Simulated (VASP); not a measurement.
YSb: single point with PBE

Crystal: YSb.

```
Sb Y
1.0
     0.00000    3.09500    3.09500
     3.09500    0.00000    3.09500
     3.09500    3.09500    0.00000
Sb Y
1 1
Direct
  0.00000 0.00000 0.00000
  0.50000 0.50000 0.50000
```

* Program: VASP 6.6.1
* Task: single point
* Functional: PBE
* Potentials or basis: VASP PAW PBE potentials, release 64 (Sb, Y_sv)
* Cutoff: 520 eV
* k mesh: 8 × 8 × 8
* Occupations: gaussian, width 0.011 eV
* Spin: no spin polarisation

```
Pressure               : 0.5 GPa
Band gap on the k mesh : none (metal or under the smearing width)
```

Levels at points of the mesh, in eV from the Fermi level:
| k point | band 5 | band 6 | band 7 | band 8 | band 9 | band 10 | band 11 | band 12 |
| --- | --- | --- | --- | --- | --- | --- | --- | --- |
| (0.00, 0.00, 0.00) | -9.81 | 0.76 | 0.76 | 0.76 | 1.12 | 1.12 | 1.12 | 1.70 |
| (0.50, 0.00, 0.00) | -8.35 | -4.16 | -1.75 | -1.75 | 2.91 | 2.91 | 3.16 | 3.39 |
| (0.50, 0.50, 0.00) | -8.65 | -2.87 | -0.71 | -0.71 | -0.42 | 2.52 | 2.91 | 3.57 |

Run time: 32 s on 1 thread of Intel(R) Xeon(R) Platinum 8259CL CPU @ 2.50GHz (Skylake/Cascade Lake) (shared host), peak memory 0.23 GiB.

The run has no spin-orbit coupling, so splittings on Sb are missing.
